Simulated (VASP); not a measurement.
# Cs3SbF6 (Fm-3m) in VASP: notebook

The runs below take Cs3SbF6 through single point, with PBEsol.

All numbers are computed with VASP 6.6.1; they aren't measurements. Logs are shortened: lines on timing, memory, paths and dates and some standing lists are left out, and cuts for length are marked.

### 1 Starting point

It takes space group Fm-3m (No. 225, cubic). Conventional cell: a = 9.931 Å, b = 9.931 Å, c = 9.931 Å, α = 90.00°, β = 90.00°, γ = 90.00°. Cs (site symmetry -43m) is surrounded by 12 F at 3.52 Å. Cs (site symmetry m-3m) is surrounded by 6 F at 2.77 Å. Around Sb (site symmetry m-3m) lie 6 F at 2.19 Å. F (site symmetry 4mm) has 1 Sb at 2.19 Å as nearest neighbours.

The cell comes from a database or a generator and needn't be the stable form of this composition.

### 2 Single point, PBEsol

Input file INCAR:

```
  ALGO = Normal
  EDIFF = 1E-6
  ENCUT = 520
  GGA = PS
  ISIF = 2
  ISMEAR = 0
  LASPH = T
  LCHARG = F
  LREAL = F
  LWAVE = F
  NBANDS = 48
  NELM = 100
  PREC = Accurate
  SIGMA = 0.02
```

Input file KPOINTS:

```
k-points
0
Gamma
  4 4 4
```

Input file POSCAR:

```
Cs3SbF6
1.0
    0.0000000000      4.9655619255      4.9655619255
    4.9655619255      0.0000000000      4.9655619255
    4.9655619255      4.9655619255      0.0000000000
Cs Sb F
3 1 6
Direct
    0.7500000000      0.7500000000      0.7500000000
    0.2500000000      0.2500000000      0.2500000000
    0.5000000000      0.5000000000      0.5000000000
    0.0000000000      0.0000000000      0.0000000000
    0.7793799788      0.2206200212      0.2206200212
    0.2206200212      0.2206200212      0.7793799788
    0.2206200212      0.7793799788      0.7793799788
    0.2206200212      0.7793799788      0.2206200212
    0.7793799788      0.2206200212      0.7793799788
    0.7793799788      0.7793799788      0.2206200212
```

Potentials or basis: VASP PAW PBE potentials, release 64 (Cs_sv, Sb, F).

On the command line:

```console
$ cat potpaw_PBE.64/Cs_sv/POTCAR potpaw_PBE.64/Sb/POTCAR potpaw_PBE.64/F/POTCAR > POTCAR
$ mpirun -np 1 vasp_std > vasp.out
```

OUTCAR:

```text
EDIFF = 1E-6
   ENCUT = 520
   GGA = PS
   ISIF = 2
   ISMEAR = 0
   LASPH = T
   LREAL = F
   NELM = 100
   PREC = Accurate

 ion  position               nearest neighbor table
   1  0.750  0.750  0.750-
   2  0.250  0.250  0.250-
   3  0.500  0.500  0.500-
   4  0.000  0.000  0.000-   5 2.19   6 2.19   7 2.19   8 2.19   9 2.19  10 2.19
   5  0.779  0.221  0.221-   4 2.19
   6  0.221  0.221  0.779-   4 2.19
   7  0.221  0.779  0.779-   4 2.19
   8  0.221  0.779  0.221-   4 2.19
   9  0.779  0.221  0.779-   4 2.19
  10  0.779  0.779  0.221-   4 2.19

  LATTYP: Found a face centered cubic cell.
 ALAT       =     9.9311238510

  Lattice vectors:

 A1 = (   0.0000000000,   4.9655619255,   4.9655619255)
 A2 = (   4.9655619255,   0.0000000000,   4.9655619255)
 A3 = (   4.9655619255,   4.9655619255,   0.0000000000)

Analysis of symmetry for initial positions (statically):
=====================================================================
 Subroutine PRICEL returns:
 Original cell was already a primitive cell.

 Routine SETGRP: Setting up the symmetry group for a
 face centered cubic supercell.

 Subroutine GETGRP returns: Found 48 space group operations
 (whereof 48 operations were pure point group operations)
 out of a pool of 48 trial point group operations.

The static configuration has the point symmetry O_h .

Analysis of symmetry for dynamics (positions and initial velocities):
=====================================================================
 Subroutine PRICEL returns:
 Original cell was already a primitive cell.

 Routine SETGRP: Setting up the symmetry group for a
 face centered cubic supercell.

 Subroutine GETGRP returns: Found 48 space group operations
 (whereof 48 operations were pure point group operations)
 out of a pool of 48 trial point group operations.

The dynamic configuration has the point symmetry O_h .

 Subroutine INISYM returns: Found 48 space group operations
 (whereof 48 operations are pure point group operations),
 and found     1 'primitive' translations

----------------------------------------------------------------------------------------

                                     Primitive cell

  volume of cell :     244.8698

  direct lattice vectors                    reciprocal lattice vectors
     0.000000000  4.965561926  4.965561926    -0.100693538  0.100693538  0.100693538
     4.965561926  0.000000000  4.965561926     0.100693538 -0.100693538  0.100693538
     4.965561926  4.965561926  0.000000000     0.100693538  0.100693538 -0.100693538

  length of vectors
     7.022365020  7.022365020  7.022365020     0.174406324  0.174406324  0.174406324

  position of ions in fractional coordinates (direct lattice)
     0.750000000  0.750000000  0.750000000
     0.250000000  0.250000000  0.250000000
     0.500000000  0.500000000  0.500000000
     0.000000000  0.000000000  0.000000000
     0.779379979  0.220620021  0.220620021
     0.220620021  0.220620021  0.779379979
     0.220620021  0.779379979  0.779379979
     0.220620021  0.779379979  0.220620021
     0.779379979  0.220620021  0.779379979
     0.779379979  0.779379979  0.220620021

  ion indices of the primitive-cell ions
   primitive index   ion index
                 1           1
                 2           2
                 3           3
                 4           4
                 5           5
                 6           6
                 7           7
                 8           8
                 9           9
                10          10

----------------------------------------------------------------------------------------

 KPOINTS: k-points

Automatic generation of k-mesh.
 Grid dimensions read from file:
 generate k-points for:    4    4    4

 Generating k-lattice:

  Cartesian coordinates                     Fractional coordinates (reciprocal lattice)
    -0.025173385  0.025173385  0.025173385     0.250000000  0.000000000  0.000000000
     0.025173385 -0.025173385  0.025173385     0.000000000  0.250000000  0.000000000
     0.025173385  0.025173385 -0.025173385     0.000000000  0.000000000  0.250000000

  Length of vectors
     0.043601581  0.043601581  0.043601581

  Shift w.r.t. Gamma in fractional coordinates (k-lattice)
     0.000000000  0.000000000  0.000000000

 Subroutine IBZKPT returns following result:
 ===========================================

 Found      8 irreducible k-points:

 Following reciprocal coordinates:
            Coordinates               Weight
  0.000000  0.000000  0.000000      1.000000
  0.250000  0.000000  0.000000      8.000000
  0.500000  0.000000  0.000000      4.000000
  0.250000  0.250000  0.000000      6.000000
  0.500000  0.250000  0.000000     24.000000
 -0.250000  0.250000  0.000000     12.000000
  0.500000  0.500000  0.000000      3.000000
 -0.250000  0.500000  0.250000      6.000000
   k-points           NKPTS =      8   k-points in BZ     NKDIM =      8   number of bands    NBANDS=     48
   number of dos      NEDOS =    301   number of ions     NIONS =     10
   total plane-waves  NPLWV = 157464
   dimension x,y,z NGX =    54 NGY =   54 NGZ =   54
   dimension x,y,z NGXF=   108 NGYF=  108 NGZF=  108
   ions per type =               3   1   6
   NGX,Y,Z   is equivalent  to a cutoff of  12.78, 12.78, 12.78 a.u.
   NGXF,Y,Z  is equivalent  to a cutoff of  25.57, 25.57, 25.57 a.u.
 SYSTEM =  unknown system
   PREC   = accura    normal or accurate (medium, high low for compatibility)
   ISTART =      0    job   : 0-new  1-cont  2-samecut
   ICHARG =      2    charge: 1-file 2-atom 10-const
   ISPIN  =      1    spin polarized calculation?
   LNONCOLLINEAR =      F non collinear calculations
   LSORBIT =      F    spin-orbit coupling
   LASPH  =      T    aspherical Exc in radial PAW
   ENCUT  =  520.0 eV  38.22 Ry    6.18 a.u.  13.06 13.06 13.06*2*pi/ulx,y,z
   NELM   =    100;   NELMIN=  2; NELMDL= -5     # of ELM steps
   EDIFF  = 0.1E-05   stopping-criterion for ELM
   LREAL  =      F    real-space projection
   EDIFFG = 0.1E-04   stopping-criterion for IOM
   NSW    =      0    number of steps for IOM
   IBRION =     -1    ionic relax: 0-MD 1-quasi-New 2-CG
   NFREE  =      0    steps in history (QN), initial steepest desc. (CG)
   ISIF   =      2    stress and relaxation
   ISYM   =      2    0-nonsym 1-usesym 2-fastsym
   POTIM  = 0.5000    time-step for ionic-motion
   TEBEG  =    0.0;   TEEND  =   0.0 temperature during run
   PSTRESS=    0.0 pullay stress
   NELECT =      74.0000    total number of electrons
   NUPDOWN=      -1.0000    fix difference up-down
   EMIN   =  10.00;   EMAX   =-10.00  energy-range for DOS
   EFERMI =   0.00;   METHOD = LEGACY
   ISMEAR =     0;   SIGMA  =   0.02  broadening in eV -4-tet -1-fermi 0-gaus
   EFERMI_NEDOS =   21; number of points for ismear=-14 and -15
   IALGO  =     38    algorithm
   IMIX   =      4    mixing-type and parameters
     AMIX     =   0.40;   BMIX     =  1.00
     AMIX_MAG =   1.60;   BMIX_MAG =  1.00
  volume/ion in A,a.u.               =      24.49       165.25
  Fermi-wavevector in a.u.,A,eV,Ry     =   1.098602  2.076057 16.421226  1.206926
  Thomas-Fermi vector in A             =   2.234982
   LORBIT       =      0    0 simple, 1 ext, 2 COOP (PROOUT), +10 PAW based schemes
   GGA     = PS    functional components
   LHFCALC =     F    Hartree Fock is set to
   AEXX    =    0.0000 exact exchange contribution
   IVDW    =     0    specifies the selected vdW correction
   LEPSILON=     F    determine dielectric tensor
   LRPA    =     F    only Hartree local field effects (RPA)
 non-spin polarized calculation
 Gauss-broadening in eV      SIGMA  =   0.02
  energy-cutoff  :      520.00
  volume of cell :      244.87
 maximum number of plane-waves:      6620
 NGX is ok and might be reduce to    54
   NGX = 27   NGY = 27   NGZ = 27

 number of electron      73.9999993 magnetization

 Free energy of the ion-electron system (eV)
  ---------------------------------------------------
  ext. energy  EPLUGINS =         0.00000000
  ---------------------------------------------------
  free energy    TOTEN  =       -44.96428828 eV

  energy without entropy =      -44.96428828  energy(sigma->0) =      -44.96428828

 E-fermi :   1.0777     XC(G=0):  -8.3192

 val. band max:        0.9272936792   @ k =   0.5000   0.0000   0.0000
 cond. band min:       4.5920101920   @ k =   0.2500   0.2500   0.0000
 fundamental gap:      3.6647165128
 Fermi energy:         1.0776624828

 k-point     1 :       0.0000    0.0000    0.0000
  band No.  band energies     occupation
      1     -21.4917      2.00000
      2     -21.1438      2.00000
      3     -21.1438      2.00000
      4     -21.1438      2.00000
      5     -20.9920      2.00000
      6     -20.9920      2.00000
[... 40 lines left out ...]
     47       7.8732      0.00000
     48       7.8732      0.00000

 k-point     2 :       0.2500    0.0000    0.0000
  band No.  band energies     occupation
      1     -21.4583      2.00000
      2     -21.1791      2.00000
      3     -21.1394      2.00000
      4     -21.1394      2.00000
      5     -20.9966      2.00000
      6     -20.9966      2.00000
[... 40 lines left out ...]
     47       7.3530      0.00000
     48       7.6835      0.00000

 k-point     3 :       0.5000    0.0000    0.0000
  band No.  band energies     occupation
      1     -21.4135      2.00000
      2     -21.2265      2.00000
      3     -21.1348      2.00000
      4     -21.1348      2.00000
      5     -21.0016      2.00000
      6     -21.0016      2.00000
[... 244 lines left out ...]
     47       7.6499      0.00000
     48       7.8417      0.00000

 k-point     8 :      -0.2500    0.5000    0.2500
  band No.  band energies     occupation
      1     -21.4018      2.00000
      2     -21.1772      2.00000
      3     -21.1504      2.00000
      4     -21.1504      2.00000
      5     -21.0390      2.00000
      6     -20.9983      2.00000
[... 40 lines left out ...]
     47       7.1032      0.00000
     48       7.2431      0.00000

------------------------ aborting loop because EDIFF is reached ----------------------------------------

  FORCE on cell =-STRESS in cart. coord.  units (eV):
  Direction    XX          YY          ZZ          XY          YZ          ZX
  --------------------------------------------------------------------------------------
  -------------------------------------------------------------------------------------
  Total       -0.4698546     -0.4698546     -0.4698546      0.0000000      0.0000000      0.0000000
  in kB       -3.0742478     -3.0742478     -3.0742478      0.0000000      0.0000000      0.0000000
  external PRESSURE =      -3.0742478 kB  Pullay stress =       0.0000000 kB

 VOLUME and BASIS-vectors are now :
 -----------------------------------------------------------------------------
  energy-cutoff  :      520.00
  volume of cell :      244.87
      direct lattice vectors                 reciprocal lattice vectors
     0.000000000  4.965561926  4.965561926    -0.100693538  0.100693538  0.100693538
     4.965561926  0.000000000  4.965561926     0.100693538 -0.100693538  0.100693538
     4.965561926  4.965561926  0.000000000     0.100693538  0.100693538 -0.100693538

 POSITION                                       TOTAL-FORCE (eV/Angst)
 -----------------------------------------------------------------------------------
      7.44834      7.44834      7.44834         0.000000      0.000000      0.000000
      2.48278      2.48278      2.48278        -0.000000     -0.000000     -0.000000
      4.96556      4.96556      4.96556         0.000000     -0.000000     -0.000000
      0.00000      0.00000      0.00000         0.000000      0.000000     -0.000000
      2.19100      4.96556      4.96556        -0.070539      0.000000      0.000000
      4.96556      4.96556      2.19100         0.000000      0.000000     -0.070539
      7.74012      4.96556      4.96556         0.070539      0.000000      0.000000
      4.96556      2.19100      4.96556         0.000000     -0.070539      0.000000
      4.96556      7.74012      4.96556         0.000000      0.070539      0.000000
      4.96556      4.96556      7.74012         0.000000      0.000000      0.070539
 -----------------------------------------------------------------------------------
    total drift:                                0.000000      0.000000      0.000000

  FREE ENERGIE OF THE ION-ELECTRON SYSTEM (eV)
  ---------------------------------------------------
  free  energy   TOTEN  =       -44.9642882771 eV

  energy  without entropy=      -44.9642882771  energy(sigma->0) =      -44.96428828
```

Run time: 97 s. Hardware: 1 thread of Intel Xeon Platinum 8488C (Sapphire Rapids), shared host; peak memory 0.43 GiB.

Results:

```
Free energy            : -44.9643 eV
Pressure               : -0.3 GPa
Largest force          : 0.071 eV/Å
Band gap on the k mesh : 3.66 eV, indirect (least direct gap 3.88 eV)
```

Forces on the atoms (eV/Å):
```
Cs   0.000  0.000  0.000
Cs   0.000  0.000  0.000
Cs   0.000  0.000  0.000
Sb   0.000  0.000  0.000
F   -0.071  0.000  0.000
F    0.000  0.000 -0.071
F    0.071  0.000  0.000
F    0.000 -0.071  0.000
F    0.000  0.071  0.000
F    0.000  0.000  0.071
```

Caveat: the PAW data sets were made with another functional, which shifts forces and pressure a little; spin-orbit coupling is left out, which moves the levels of the heavy elements. A hybrid or GW would open this gap; PBEsol tends to underestimate it.

(Part 1 of 2 ends here.)
